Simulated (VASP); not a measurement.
# ZrVSi (P4/nmm) in VASP: further runs

Runs on ZrVSi. Level: PBEsol. Tasks: relaxation of cell and atoms, single point, relaxation of shape and atoms at fixed volume.

All numbers are computed with VASP 6.6.1; they aren't measurements. Logs are shortened: lines on timing, memory, paths and dates and some standing lists are left out, and cuts for length are marked.

### 1 The cell of the first run

The structure is tetragonal, space group P4/nmm (No. 129). The conventional cell has a = 3.673 Å, b = 3.673 Å, c = 7.224 Å, α = 90.00°, β = 90.00°, γ = 90.00°. Zr (site symmetry 4mm) has 5 Si at 2.72 to 2.86 Å and 4 V at 3.18 Å and 8 Zr at 3.30 to 3.67 Å within 3.7 Å. V (site symmetry -4m2) has 4 Si at 2.55 Å and 4 V at 2.60 Å and 4 Zr at 3.18 Å within 3.4 Å. Within 3.4 Å of Si (site symmetry 4mm) lie 4 V at 2.55 Å and 5 Zr at 2.72 to 2.86 Å.

### 2 Relaxation of cell and atoms, PBEsol, target pressure -2 GPa, at which the enthalpy is minimised

INCAR

```
SYSTEM = ZrVSi
PREC = Accurate
ENCUT = 600
EDIFF = 1E-6
ISMEAR = 0
SIGMA = 0.1
LREAL = .FALSE.
LASPH = .TRUE.
NELM = 60
ALGO = Fast
ISIF = 3
LWAVE = .FALSE.
LCHARG = .FALSE.
GGA = PS
IBRION = 2
NSW = 70
EDIFFG = -0.008
PSTRESS = -20.0
```

KPOINTS

```
Automatic mesh
0
G
  10 10 6
  0 0 0
```

POSCAR

```
ZrVSi
1.0
    3.6725204445      0.0000000000      0.0000000000
    0.0000000000      3.6725204445      0.0000000000
    0.0000000000      0.0000000000      7.2236981793
Zr V Si
2 2 2
Direct
    0.5000000000      0.0000000000      0.6409296507
    0.0000000000      0.5000000000      0.3590703493
    0.0000000000      0.0000000000      0.0000000000
    0.5000000000      0.5000000000      0.0000000000
    0.5000000000      0.0000000000      0.2455168866
    0.0000000000      0.5000000000      0.7544831134
```

Potentials or basis: VASP PAW PBE potentials, release 64 (Zr_sv, V_sv, Si).

On the command line:

```bash
$ cat potpaw_PBE.64/Zr_sv/POTCAR potpaw_PBE.64/V_sv/POTCAR potpaw_PBE.64/Si/POTCAR > POTCAR
$ mpirun -np 1 vasp_std > vasp.out
```

OUTCAR:

```text
SYSTEM = ZrVSi
   PREC = Accurate
   ENCUT = 600
   EDIFF = 1E-6
   ISMEAR = 0
   LREAL = .FALSE.
   LASPH = .TRUE.
   NELM = 60
   ISIF = 3
   GGA = PS
   IBRION = 2
   NSW = 70
   EDIFFG = -0.008
   PSTRESS = -20.0

 ion  position               nearest neighbor table
   1  0.500  0.000  0.641-   6 2.72   6 2.72   6 2.72   6 2.72   5 2.86   3 3.18   3 3.18   4 3.18
                             4 3.18   2 3.30   2 3.30   2 3.30   2 3.30
   2  0.000  0.500  0.359-   5 2.72   5 2.72   5 2.72   5 2.72   6 2.86   3 3.18   4 3.18   4 3.18
                             3 3.18   1 3.30   1 3.30   1 3.30   1 3.30
   3  0.000  0.000  0.000-   5 2.55   6 2.55   6 2.55   5 2.55   4 2.60   4 2.60   4 2.60   4 2.60
                             1 3.18   2 3.18   2 3.18   1 3.18
   4  0.500  0.500  0.000-   5 2.55   6 2.55   5 2.55   6 2.55   3 2.60   3 2.60   3 2.60   3 2.60
                             2 3.18   1 3.18   2 3.18   1 3.18
   5  0.500  0.000  0.246-   3 2.55   4 2.55   4 2.55   3 2.55   2 2.72   2 2.72   2 2.72   2 2.72
                             1 2.86
   6  0.000  0.500  0.754-   3 2.55   4 2.55   3 2.55   4 2.55   1 2.72   1 2.72   1 2.72   1 2.72
                             2 2.86

  LATTYP: Found a simple tetragonal cell.
 ALAT       =     3.6725204445
 C/A-ratio  =     1.9669592827

  Lattice vectors:

 A1 = (   3.6725204445,   0.0000000000,   0.0000000000)
 A2 = (   0.0000000000,   3.6725204445,   0.0000000000)
 A3 = (   0.0000000000,   0.0000000000,   7.2236981793)

Analysis of symmetry for initial positions (statically):
=====================================================================
 Subroutine PRICEL returns:
 Original cell was already a primitive cell.

 Routine SETGRP: Setting up the symmetry group for a
 simple tetragonal supercell.

 Subroutine GETGRP returns: Found 16 space group operations
 (whereof  8 operations were pure point group operations)
 out of a pool of 16 trial point group operations.

The static configuration has the point symmetry D_2d.
 The point group associated with its full space group is D_4h.

Analysis of symmetry for dynamics (positions and initial velocities):
=====================================================================
 Subroutine PRICEL returns:
 Original cell was already a primitive cell.

 Routine SETGRP: Setting up the symmetry group for a
 simple tetragonal supercell.

 Subroutine GETGRP returns: Found 16 space group operations
 (whereof  8 operations were pure point group operations)
 out of a pool of 16 trial point group operations.

The dynamic configuration has the point symmetry D_2d.
 The point group associated with its full space group is D_4h.

 Subroutine INISYM returns: Found 16 space group operations
 (whereof  8 operations are pure point group operations),
 and found     1 'primitive' translations

----------------------------------------------------------------------------------------

                                     Primitive cell

  volume of cell :      97.4290

  direct lattice vectors                    reciprocal lattice vectors
     3.672520444  0.000000000  0.000000000     0.272292562  0.000000000  0.000000000
     0.000000000  3.672520444  0.000000000     0.000000000  0.272292562  0.000000000
     0.000000000  0.000000000  7.223698179     0.000000000  0.000000000  0.138433248

  length of vectors
     3.672520444  3.672520444  7.223698179     0.272292562  0.272292562  0.138433248

  position of ions in fractional coordinates (direct lattice)
     0.500000000  0.000000000  0.640929651
     0.000000000  0.500000000  0.359070349
     0.000000000  0.000000000  0.000000000
     0.500000000  0.500000000  0.000000000
     0.500000000  0.000000000  0.245516887
     0.000000000  0.500000000  0.754483113

  ion indices of the primitive-cell ions
   primitive index   ion index
                 1           1
                 2           2
                 3           3
                 4           4
                 5           5
                 6           6

----------------------------------------------------------------------------------------

 KPOINTS: Automatic mesh

Automatic generation of k-mesh.
 Grid dimensions read from file:
 generate k-points for:   10   10    6

 Generating k-lattice:

  Cartesian coordinates                     Fractional coordinates (reciprocal lattice)
     0.027229256  0.000000000  0.000000000     0.100000000  0.000000000  0.000000000
     0.000000000  0.027229256  0.000000000     0.000000000  0.100000000  0.000000000
     0.000000000  0.000000000  0.023072208     0.000000000  0.000000000  0.166666667

  Length of vectors
     0.027229256  0.027229256  0.023072208

  Shift w.r.t. Gamma in fractional coordinates (k-lattice)
     0.000000000  0.000000000  0.000000000

 Subroutine IBZKPT returns following result:
 ===========================================

 Found     84 irreducible k-points:

 Following reciprocal coordinates:
            Coordinates               Weight
  0.000000  0.000000  0.000000      1.000000
  0.100000  0.000000  0.000000      4.000000
  0.200000  0.000000  0.000000      4.000000
  0.300000  0.000000  0.000000      4.000000
  0.400000  0.000000  0.000000      4.000000
  0.500000  0.000000  0.000000      2.000000
[... 16 lines left out ...]
  0.100000  0.000000  0.166667      8.000000
  0.200000  0.000000  0.166667      8.000000
 [... further k-points ...]
   k-points           NKPTS =     84   k-points in BZ     NKDIM =     84   number of bands    NBANDS=     34
   number of dos      NEDOS =    301   number of ions     NIONS =      6
   total plane-waves  NPLWV =  54000
   dimension x,y,z NGX =    30 NGY =   30 NGZ =   60
   dimension x,y,z NGXF=    60 NGYF=   60 NGZF=  120
   ions per type =               2   2   2
   NGX,Y,Z   is equivalent  to a cutoff of  13.58, 13.58, 13.81 a.u.
   NGXF,Y,Z  is equivalent  to a cutoff of  27.16, 27.16, 27.62 a.u.
 SYSTEM =  ZrVSi
   PREC   = accura    normal or accurate (medium, high low for compatibility)
   ISTART =      0    job   : 0-new  1-cont  2-samecut
   ICHARG =      2    charge: 1-file 2-atom 10-const
   ISPIN  =      1    spin polarized calculation?
   LNONCOLLINEAR =      F non collinear calculations
   LSORBIT =      F    spin-orbit coupling
   LASPH  =      T    aspherical Exc in radial PAW
   ENCUT  =  600.0 eV  44.10 Ry    6.64 a.u.   7.33  7.33 14.43*2*pi/ulx,y,z
   NELM   =     60;   NELMIN=  2; NELMDL= -5     # of ELM steps
   EDIFF  = 0.1E-05   stopping-criterion for ELM
   LREAL  =      F    real-space projection
   EDIFFG = -.8E-02   stopping-criterion for IOM
   NSW    =     70    number of steps for IOM
   IBRION =      2    ionic relax: 0-MD 1-quasi-New 2-CG
   NFREE  =      1    steps in history (QN), initial steepest desc. (CG)
   ISIF   =      3    stress and relaxation
   ISYM   =      2    0-nonsym 1-usesym 2-fastsym
   POTIM  = 0.5000    time-step for ionic-motion
   TEBEG  =    0.0;   TEEND  =   0.0 temperature during run
   PSTRESS=  -20.0 pullay stress
   NELECT =      58.0000    total number of electrons
   NUPDOWN=      -1.0000    fix difference up-down
   EMIN   =  10.00;   EMAX   =-10.00  energy-range for DOS
   EFERMI =   0.00;   METHOD = LEGACY
   ISMEAR =     0;   SIGMA  =   0.10  broadening in eV -4-tet -1-fermi 0-gaus
   EFERMI_NEDOS =   21; number of points for ismear=-14 and -15
   IALGO  =     68    algorithm
   IMIX   =      4    mixing-type and parameters
     AMIX     =   0.40;   BMIX     =  1.00
     AMIX_MAG =   1.60;   BMIX_MAG =  1.00
  volume/ion in A,a.u.               =      16.24       109.58
  Fermi-wavevector in a.u.,A,eV,Ry     =   1.377172  2.602478 25.804842  1.896602
  Thomas-Fermi vector in A             =   2.502350
   LORBIT       =      0    0 simple, 1 ext, 2 COOP (PROOUT), +10 PAW based schemes
   GGA     = PS    functional components
   LHFCALC =     F    Hartree Fock is set to
   AEXX    =    0.0000 exact exchange contribution
   IVDW    =     0    specifies the selected vdW correction
   LEPSILON=     F    determine dielectric tensor
   LRPA    =     F    only Hartree local field effects (RPA)
 conjugate gradient relaxation of ions
 non-spin polarized calculation
 RMM-DIIS sequential band-by-band and
 Gauss-broadening in eV      SIGMA  =   0.10
  energy-cutoff  :      600.00
  volume of cell :       97.43
 maximum number of plane-waves:      3292
 NGX is ok and might be reduce to    30
   NGX = 15   NGY = 15   NGZ = 29

--------------------------------------- Ionic step        1  -------------------------------------------

 number of electron      58.0000015 magnetization

 Free energy of the ion-electron system (eV)
  ---------------------------------------------------
  ext. energy  EPLUGINS =         0.00000000
  ---------------------------------------------------
  free energy    TOTEN  =       -53.76211077 eV

  energy without entropy =      -53.74784183  energy(sigma->0) =      -53.75497630

------------------------ aborting loop because EDIFF is reached ----------------------------------------

  FORCE on cell =-STRESS in cart. coord.  units (eV):
  Direction    XX          YY          ZZ          XY          YZ          ZX
  --------------------------------------------------------------------------------------
  -------------------------------------------------------------------------------------
  Total       -1.7354255     -1.7354255     -1.8420596      0.0000000      0.0000000      0.0000000
  in kB      -28.5383276    -28.5383276    -30.2918802      0.0000000      0.0000000      0.0000000
  external PRESSURE =      -9.1228451 kB  Pullay stress =     -20.0000000 kB
[... 195 lines left out ...]
  enthalpy is  TOTEN    =       -54.9801514109 eV   P V=       -1.2092743003

--------------------------------------- Ionic step        6  -------------------------------------------

 number of electron      58.0000013 magnetization

 Free energy of the ion-electron system (eV)
  ---------------------------------------------------
  ext. energy  EPLUGINS =         0.00000000
  ---------------------------------------------------
  free energy    TOTEN  =       -53.77073516 eV

  energy without entropy =      -53.75666894  energy(sigma->0) =      -53.76370205

 E-fermi :   9.6117     XC(G=0): -11.9584

 val. band max:        9.6011347872   @ k =   0.0000   0.0000   0.0000
 cond. band min:       9.6190294215   @ k =   0.5000   0.1000   0.3333
 fundamental gap:      0.0178946343
 Fermi energy:         9.6117105003

 k-point     1 :       0.0000    0.0000    0.0000
  band No.  band energies     occupation
      1     -54.0981      2.00000
      2     -53.9248      2.00000
      3     -38.6008      2.00000
      4     -38.5320      2.00000
      5     -28.2432      2.00000
      6     -28.2432      2.00000
[... 877 lines left out ...]
     33      11.2663      0.00000
     34      11.4183      0.00000

 [... further k-points ...]
[... 5 lines left out ...]
  --------------------------------------------------------------------------------------
  -------------------------------------------------------------------------------------
  Total       -1.2115386     -1.2115386     -1.2002547      0.0000000      0.0000000      0.0000000
  in kB      -20.0349725    -20.0349725    -19.8483734      0.0000000      0.0000000      0.0000000
  external PRESSURE =       0.0272272 kB  Pullay stress =     -20.0000000 kB
[... 21 lines left out ...]
  FREE ENERGIE OF THE ION-ELECTRON SYSTEM (eV)
  ---------------------------------------------------
  free  energy   TOTEN  =       -53.7707351639 eV

  energy  without entropy=      -53.7566689389  energy(sigma->0) =      -53.76370205

  enthalpy is  TOTEN    =       -54.9801588952 eV   P V=       -1.2094237314

 reached required accuracy - stopping structural energy minimisation
```

It took 11 min on 1 thread of Intel Xeon 6975P-C (Granite Rapids), shared host; peak memory 0.46 GiB.

What came out:

```
Free energy                                                : -53.7707 eV
Relaxed volume                                             : 16.15 Å³/atom
Relaxed cell                                               : a = 3.667 Å, b = 3.667 Å, c = 7.207 Å, α = 90.00°, β = 90.00°, γ = 90.00°
Space group after relaxing (to 0.1 Å)                      : P4/nmm (No. 129)
Energy change on relaxing (the run minimises the enthalpy) : -1.4 meV/atom
Ionic steps                                                : 6
Pressure after relaxing                                    : -2.0 GPa
Band gap on the k mesh                                     : zero (bands 29 and 30 overlap by 1.24 eV)
```

Step by step:
```
step  energy change (eV)  largest force (eV/Å)  pressure (GPa)  volume (Å³)
   1              0.0000                0.0480           -2.91        97.43
   2             -0.0151                0.0185           -0.74        96.13
   3             -0.0090                0.0187           -1.98        96.85
   4             -0.0089                0.0194           -1.99        96.86
   5             -0.0088                0.0094           -1.99        96.87
   6             -0.0086                0.0003           -2.00        96.89
```

Final structure:
```
Zr V Si
1.0
     3.66660    0.00000    0.00000
     0.00000    3.66660    0.00000
     0.00000    0.00000    7.20664
Zr V Si
2 2 2
Direct
  0.50000 0.00000 0.64116
  0.00000 0.50000 0.35884
  0.00000 0.00000 0.00000
  0.50000 0.50000 0.00000
  0.50000 0.00000 0.24516
  0.00000 0.50000 0.75484
```

Caveat: the cell is relaxed towards a set pressure, so the run minimises the enthalpy, not the energy; the PAW data sets were made with another functional, which shifts forces and pressure a little.

### 3 Single point, PBEsol (17.52 Å³/atom)

This run uses another cell than the first one, of 17.52 Å³/atom.

INCAR

```
SYSTEM = ZrVSi
PREC = Accurate
ENCUT = 520
EDIFF = 1E-6
ISMEAR = 0
SIGMA = 0.1
LREAL = .FALSE.
LASPH = .TRUE.
NELM = 100
ALGO = Fast
ISIF = 2
LWAVE = .FALSE.
LCHARG = .FALSE.
GGA = PS
NBANDS = 38
```

KPOINTS

```
regular mesh
0
G
  10 10 6
  0 0 0
```

POSCAR

```
ZrVSi
1.0
    3.7704305903      0.0000000000      0.0000000000
    0.0000000000      3.7704305903      0.0000000000
    0.0000000000      0.0000000000      7.3951656226
Zr V Si
2 2 2
Direct
    0.5000000000      0.0000000000      0.6429020767
    0.0000000000      0.5000000000      0.3570979233
    0.0000000000      0.0000000000      0.0000000000
    0.5000000000      0.5000000000      0.0000000000
    0.5000000000      0.0000000000      0.2424569442
    0.0000000000      0.5000000000      0.7575430558
```

Potentials or basis: VASP PAW PBE potentials, release 64 (Zr_sv, V_sv, Si).

On the command line:

```bash
$ cat potpaw_PBE.64/Zr_sv/POTCAR potpaw_PBE.64/V_sv/POTCAR potpaw_PBE.64/Si/POTCAR > POTCAR
$ mpirun -np 1 vasp_std > vasp.out
```

Run time: 12 min. Hardware: 1 thread of Intel Xeon Platinum 8259CL at 2.50GHz (Skylake/Cascade Lake), shared host; peak memory 0.41 GiB.

The run converged. Its results:

* Free energy: -53.3700 eV
* Pressure: -12.8 GPa
* Largest force: 0.005 eV/Å
* Band gap on the k mesh: zero (bands 29 and 30 overlap by 1.18 eV)

Forces on the atoms (eV/Å):
```
Zr   0.000  0.000 -0.002
Zr   0.000  0.000  0.002
V    0.000  0.000  0.000
V    0.000  0.000  0.000
Si   0.000  0.000  0.005
Si   0.000  0.000 -0.005
```

Levels at points of the mesh, in eV from the Fermi level:
```
           k point  band 26  band 27  band 28  band 29  band 30  band 31  band 32  band 33
(0.00, 0.00, 0.00)    -0.86    -0.14    -0.14    -0.02     1.00     1.00     1.45     1.47
(0.50, 0.00, 0.00)    -1.12    -0.60    -0.60    -0.14    -0.14     0.74     0.74     0.99
(0.50, 0.50, 0.00)    -0.90    -0.90    -0.90    -0.55    -0.55     1.02     1.02     1.75
(0.00, 0.00, 0.50)    -0.91    -0.79    -0.41    -0.41     1.36     1.43     1.43     1.49
(0.50, 0.00, 0.50)    -1.23    -0.16    -0.16     0.18     0.18     0.41     0.41     1.01
(0.50, 0.50, 0.50)    -1.35    -0.88    -0.88    -0.62    -0.62     1.06     1.06     1.75
```

Caveat: the cell stands under tension; the PAW data sets were made with another functional, which shifts forces and pressure a little.

(Continued in part 2 of 2.)

The gap in the log of VASP goes by the Fermi energy; the results here count the filled bands.